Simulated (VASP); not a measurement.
# CaHg (Pm-3m) in VASP: elastic constants with PBEsol

Aim: the elastic constants of CaHg with PBEsol.

Everything below comes from runs of VASP 6.6.1. Logs are shortened: lines on timing, memory, paths and dates and some standing lists are left out, and cuts for length are marked.

### 1 The cell of the first run

The structure is cubic, space group Pm-3m (No. 221). The conventional cell has a = 3.624 Å, b = 3.624 Å, c = 3.624 Å, α = 90.00°, β = 90.00°, γ = 90.00°. Within 4.1 Å of Ca (site symmetry m-3m) lie 8 Hg at 3.14 Å and 6 Ca at 3.62 Å. Hg (site symmetry m-3m) has 8 Ca at 3.14 Å and 6 Hg at 3.62 Å within 4.1 Å.

### 2 Elastic constants, PBEsol

INCAR

```
SYSTEM = CaHg
PREC     = Accurate       ! precision mode
ENCUT    = 500            ! plane-wave cutoff, eV
EDIFF    = 1E-8           ! SCF threshold, eV
ISMEAR   = -1             ! smearing method
SIGMA    = 0.1            ! smearing width, eV
LREAL    = .False.        ! projectors in reciprocal space
LASPH    = .True.         ! aspherical terms in the spheres
NELM     = 120            ! most SCF steps
ALGO     = Normal         ! electronic algorithm
ISIF     = 3              ! what is computed and relaxed
LWAVE    = .False.        ! write WAVECAR
LCHARG   = .True.         ! write CHGCAR
GGA      = PS             ! functional
IBRION   = 6              ! ionic algorithm
NFREE    = 2            
POTIM    = 0.015          ! step
NSW      = 1              ! ionic steps
GGA_COMPAT= .False.
```

KPOINTS

```
Automatic mesh
0
Gamma
  12 12 12
  0 0 0
```

POSCAR

```
CaHg
1.0
    3.6236728336      0.0000000000      0.0000000000
    0.0000000000      3.6236728336      0.0000000000
    0.0000000000      0.0000000000      3.6236728336
Ca Hg
1 1
Direct
    0.0000000000      0.0000000000      0.0000000000
    0.5000000000      0.5000000000      0.5000000000
```

Potentials or basis: VASP PAW PBE potentials, release 64 (Ca_sv, Hg).

Command:

```console
cat potpaw_PBE.64/Ca_sv/POTCAR potpaw_PBE.64/Hg/POTCAR > POTCAR
mpirun -np 1 vasp_std > vasp.out
```

OUTCAR:

```text
SYSTEM = CaHg
   PREC = Accurate
   ENCUT = 500
   EDIFF = 1E-8
   ISMEAR = -1
   LREAL = .False.
   LASPH = .True.
   NELM = 120
   ISIF = 3
   GGA = PS
   IBRION = 6
   NFREE = 2
   POTIM = 0.015
   NSW = 1

 ion  position               nearest neighbor table
   1  0.000  0.000  0.000-   2 3.14   2 3.14   2 3.14   2 3.14   2 3.14   2 3.14   2 3.14   2 3.14

   2  0.500  0.500  0.500-   1 3.14   1 3.14   1 3.14   1 3.14   1 3.14   1 3.14   1 3.14   1 3.14

  LATTYP: Found a simple cubic cell.
 ALAT       =     3.6236728336

  Lattice vectors:

 A1 = (   3.6236728336,   0.0000000000,   0.0000000000)
 A2 = (   0.0000000000,   3.6236728336,   0.0000000000)
 A3 = (   0.0000000000,   0.0000000000,   3.6236728336)

Analysis of symmetry for initial positions (statically):
=====================================================================
 Subroutine PRICEL returns:
 Original cell was already a primitive cell.

 Routine SETGRP: Setting up the symmetry group for a
 simple cubic supercell.

 Subroutine GETGRP returns: Found 48 space group operations
 (whereof 48 operations were pure point group operations)
 out of a pool of 48 trial point group operations.

The static configuration has the point symmetry O_h .

Analysis of symmetry for dynamics (positions and initial velocities):
=====================================================================
 Subroutine PRICEL returns:
 Original cell was already a primitive cell.

 Routine SETGRP: Setting up the symmetry group for a
 simple cubic supercell.

 Subroutine GETGRP returns: Found 48 space group operations
 (whereof 48 operations were pure point group operations)
 out of a pool of 48 trial point group operations.

The dynamic configuration has the point symmetry O_h .

 Subroutine INISYM returns: Found 48 space group operations
 (whereof 48 operations are pure point group operations),
 and found     1 'primitive' translations

[... 766 lines left out ...]
      9      -3.1833      2.00000
     10      -0.8862      2.00000
     11       2.7834      1.99992
     12       4.0846      0.10642
     13       6.0785      0.00000
     14       7.3153      0.00000
     15       7.9932      0.00000

 [... further k-points ...]

------------------------ aborting loop because EDIFF is reached ----------------------------------------

  FORCE on cell =-STRESS in cart. coord.  units (eV):
  Direction    XX          YY          ZZ          XY          YZ          ZX
  --------------------------------------------------------------------------------------
  -------------------------------------------------------------------------------------
  Total        1.2241190      1.2250268      1.2250268      0.0000000      0.0000000      0.0000000
  in kB       41.2180340     41.2486017     41.2486017      0.0000000      0.0000000      0.0000000
  external PRESSURE =      41.2384125 kB  Pullay stress =       0.0000000 kB
[... 17 lines left out ...]
  FREE ENERGIE OF THE ION-ELECTRON SYSTEM (eV)
  ---------------------------------------------------
  free  energy   TOTEN  =        -3.9049818070 eV

  energy  without entropy=       -3.8693554262  energy(sigma->0) =       -3.88716862

 INTERNAL STRAIN TENSORS FROM STRAINED CELLS
 ============================================

 INTERNAL STRAIN TENSOR FOR ION    1 for displacements in x,y,z  (eV/Angst):
          X           Y           Z          XY          YZ          ZX
  --------------------------------------------------------------------------------
  x     0.00000     0.00000     0.00000     0.00000     0.00000     0.00000
  y     0.00000     0.00000     0.00000    -0.00000     0.00000     0.00000
  z     0.00000     0.00000     0.00000     0.00000     0.00000     0.00000

 INTERNAL STRAIN TENSORS FROM DISPLACED ATOMS
 ============================================

 INTERNAL STRAIN TENSOR FOR ION    1 for displacements in x,y,z  (eV/Angst):
          X           Y           Z          XY          YZ          ZX
  --------------------------------------------------------------------------------
  x     0.00000     0.00000     0.00000     0.00000     0.00000     0.00000
  y     0.00000     0.00000     0.00000     0.00000     0.00000     0.00000
  z     0.00000     0.00000     0.00000     0.00000     0.00000     0.00000

 INTERNAL STRAIN TENSOR FOR ION    2 for displacements in x,y,z  (eV/Angst):
          X           Y           Z          XY          YZ          ZX
  --------------------------------------------------------------------------------
  x     0.00000     0.00000     0.00000     0.00000     0.00000     0.00000
  y     0.00000     0.00000     0.00000     0.00000     0.00000     0.00000
  z     0.00000     0.00000     0.00000     0.00000     0.00000     0.00000

 Eigenvectors and eigenvalues of the dynamical matrix
 ----------------------------------------------------

   1 f  =    4.706270 THz    29.570367 2PiTHz  156.984272 cm-1    19.463560 meV
             X         Y         Z           dx          dy          dz
      0.000000  0.000000  0.000000     0.913261   -0.000000    0.000000
      1.811836  1.811836  1.811836    -0.407375   -0.000000    0.000000
[... 21 lines left out ...]
   6 f/i=    0.003629 THz     0.022801 2PiTHz    0.121045 cm-1     0.015008 meV
             X         Y         Z           dx          dy          dz
      0.000000  0.000000  0.000000     0.397765    0.078748   -0.039190
      1.811836  1.811836  1.811836     0.891718    0.176539   -0.087857

--------------------------------------------------------------------------------------------------------

 ELASTIC MODULI CONTR FROM IONIC RELAXATION (kBar)
 Direction    XX          YY          ZZ          XY          YZ          ZX
 --------------------------------------------------------------------------------
 XX           0.0000      0.0000      0.0000      0.0000      0.0000      0.0000
 YY           0.0000      0.0000      0.0000      0.0000      0.0000      0.0000
 ZZ           0.0000      0.0000      0.0000      0.0000      0.0000      0.0000
 XY           0.0000      0.0000      0.0000      0.0000      0.0000      0.0000
 YZ           0.0000      0.0000      0.0000      0.0000      0.0000      0.0000
 ZX           0.0000      0.0000      0.0000      0.0000      0.0000      0.0000
 --------------------------------------------------------------------------------

 TOTAL ELASTIC MODULI (kBar)
 Direction    XX          YY          ZZ          XY          YZ          ZX
 --------------------------------------------------------------------------------
 XX         770.2045    466.4101    466.4101      0.0000     -0.0000     -0.0000
 YY         466.4101    770.2045    466.4101     -0.0000     -0.0000      0.0000
 ZZ         466.4101    466.4101    770.2045      0.0000      0.0000      0.0000
 XY           0.0000     -0.0000      0.0000    424.6135      0.0000      0.0000
 YZ          -0.0000     -0.0000      0.0000      0.0000    424.6135      0.0000
 ZX          -0.0000      0.0000      0.0000      0.0000      0.0000    424.6135
 --------------------------------------------------------------------------------
```

stdout:

```text
POSCAR found type information on POSCAR CaHg
 POSCAR found :  2 types and       2 ions
 scaLAPACK will be used
 -----------------------------------------------------------------------------
|                                                                             |
|                                                                             |
|     You enforced a specific xc type in the INCAR file but a different       |
|     I HOPE YOU KNOW WHAT YOU ARE DOING!                                     |
|                                                                             |
[... 33 lines left out ...]
 Finite differences progress:
 bond charge predicted
 Finite differences progress:
 bond charge predicted
 Finite differences progress:
 bond charge predicted
 Finite differences progress:
 bond charge predicted
 Finite differences progress:
 bond charge predicted
 Finite differences progress:
```

Wall time 56 min (1 thread of AMD EPYC 9755, shared host); peak memory 0.63 GiB.

Results:

```yaml
Elastic_constants_C11_C12_C44: 81, 51, 42 GPa
Voigt_bulk_modulus: 61 GPa
Highest_phonon_frequency_at_Γ: 157 cm⁻¹
```

Phonon frequencies in cm⁻¹ (negative: imaginary):
```tsv
q point	frequencies
(0.000, 0.000, 0.000)	0 0 0 157 157 157
```

Elastic tensor in Voigt notation (GPa, in the Cartesian axes of the cell as first typed):
```
81 51 51  0  0  0
51 81 51  0  0  0
51 51 81  0  0  0
 0  0  0 42  0  0
 0  0  0  0 42  0
 0  0  0  0  0 42
```

Clamped-ion elastic tensor (GPa):
```
81 51 51  0  0  0
51 81 51  0  0  0
51 51 81  0  0  0
 0  0  0 42  0  0
 0  0  0  0 42  0
 0  0  0  0  0 42
```

Note on the elastic constants: the cell is under a pressure of 4.1 GPa, the mean of the first three numbers on the first "in kB" line of OUTCAR. That line isn't among those quoted here. VASP's IBRION = 6 tables leave the pressure out of the nine constants of the upper-left block (C11, C12, …, C33). This is a convention, and it matters only for a stressed cell: the moduli and the test of stability need the slopes of stress against strain, which include it. So 4.1 GPa was added to those nine, and the others, such as C44, are unchanged. That makes C11 81 GPa in place of 77, and the Voigt bulk modulus 61 GPa in place of 57. The table in the OUTCAR excerpt is as VASP printed it.

Caveat: the cell is under stress, which shifts elastic constants; the PAW data sets were made with another functional, which shifts forces and pressure a little; spin-orbit coupling is left out, which moves the levels of the heavy elements.
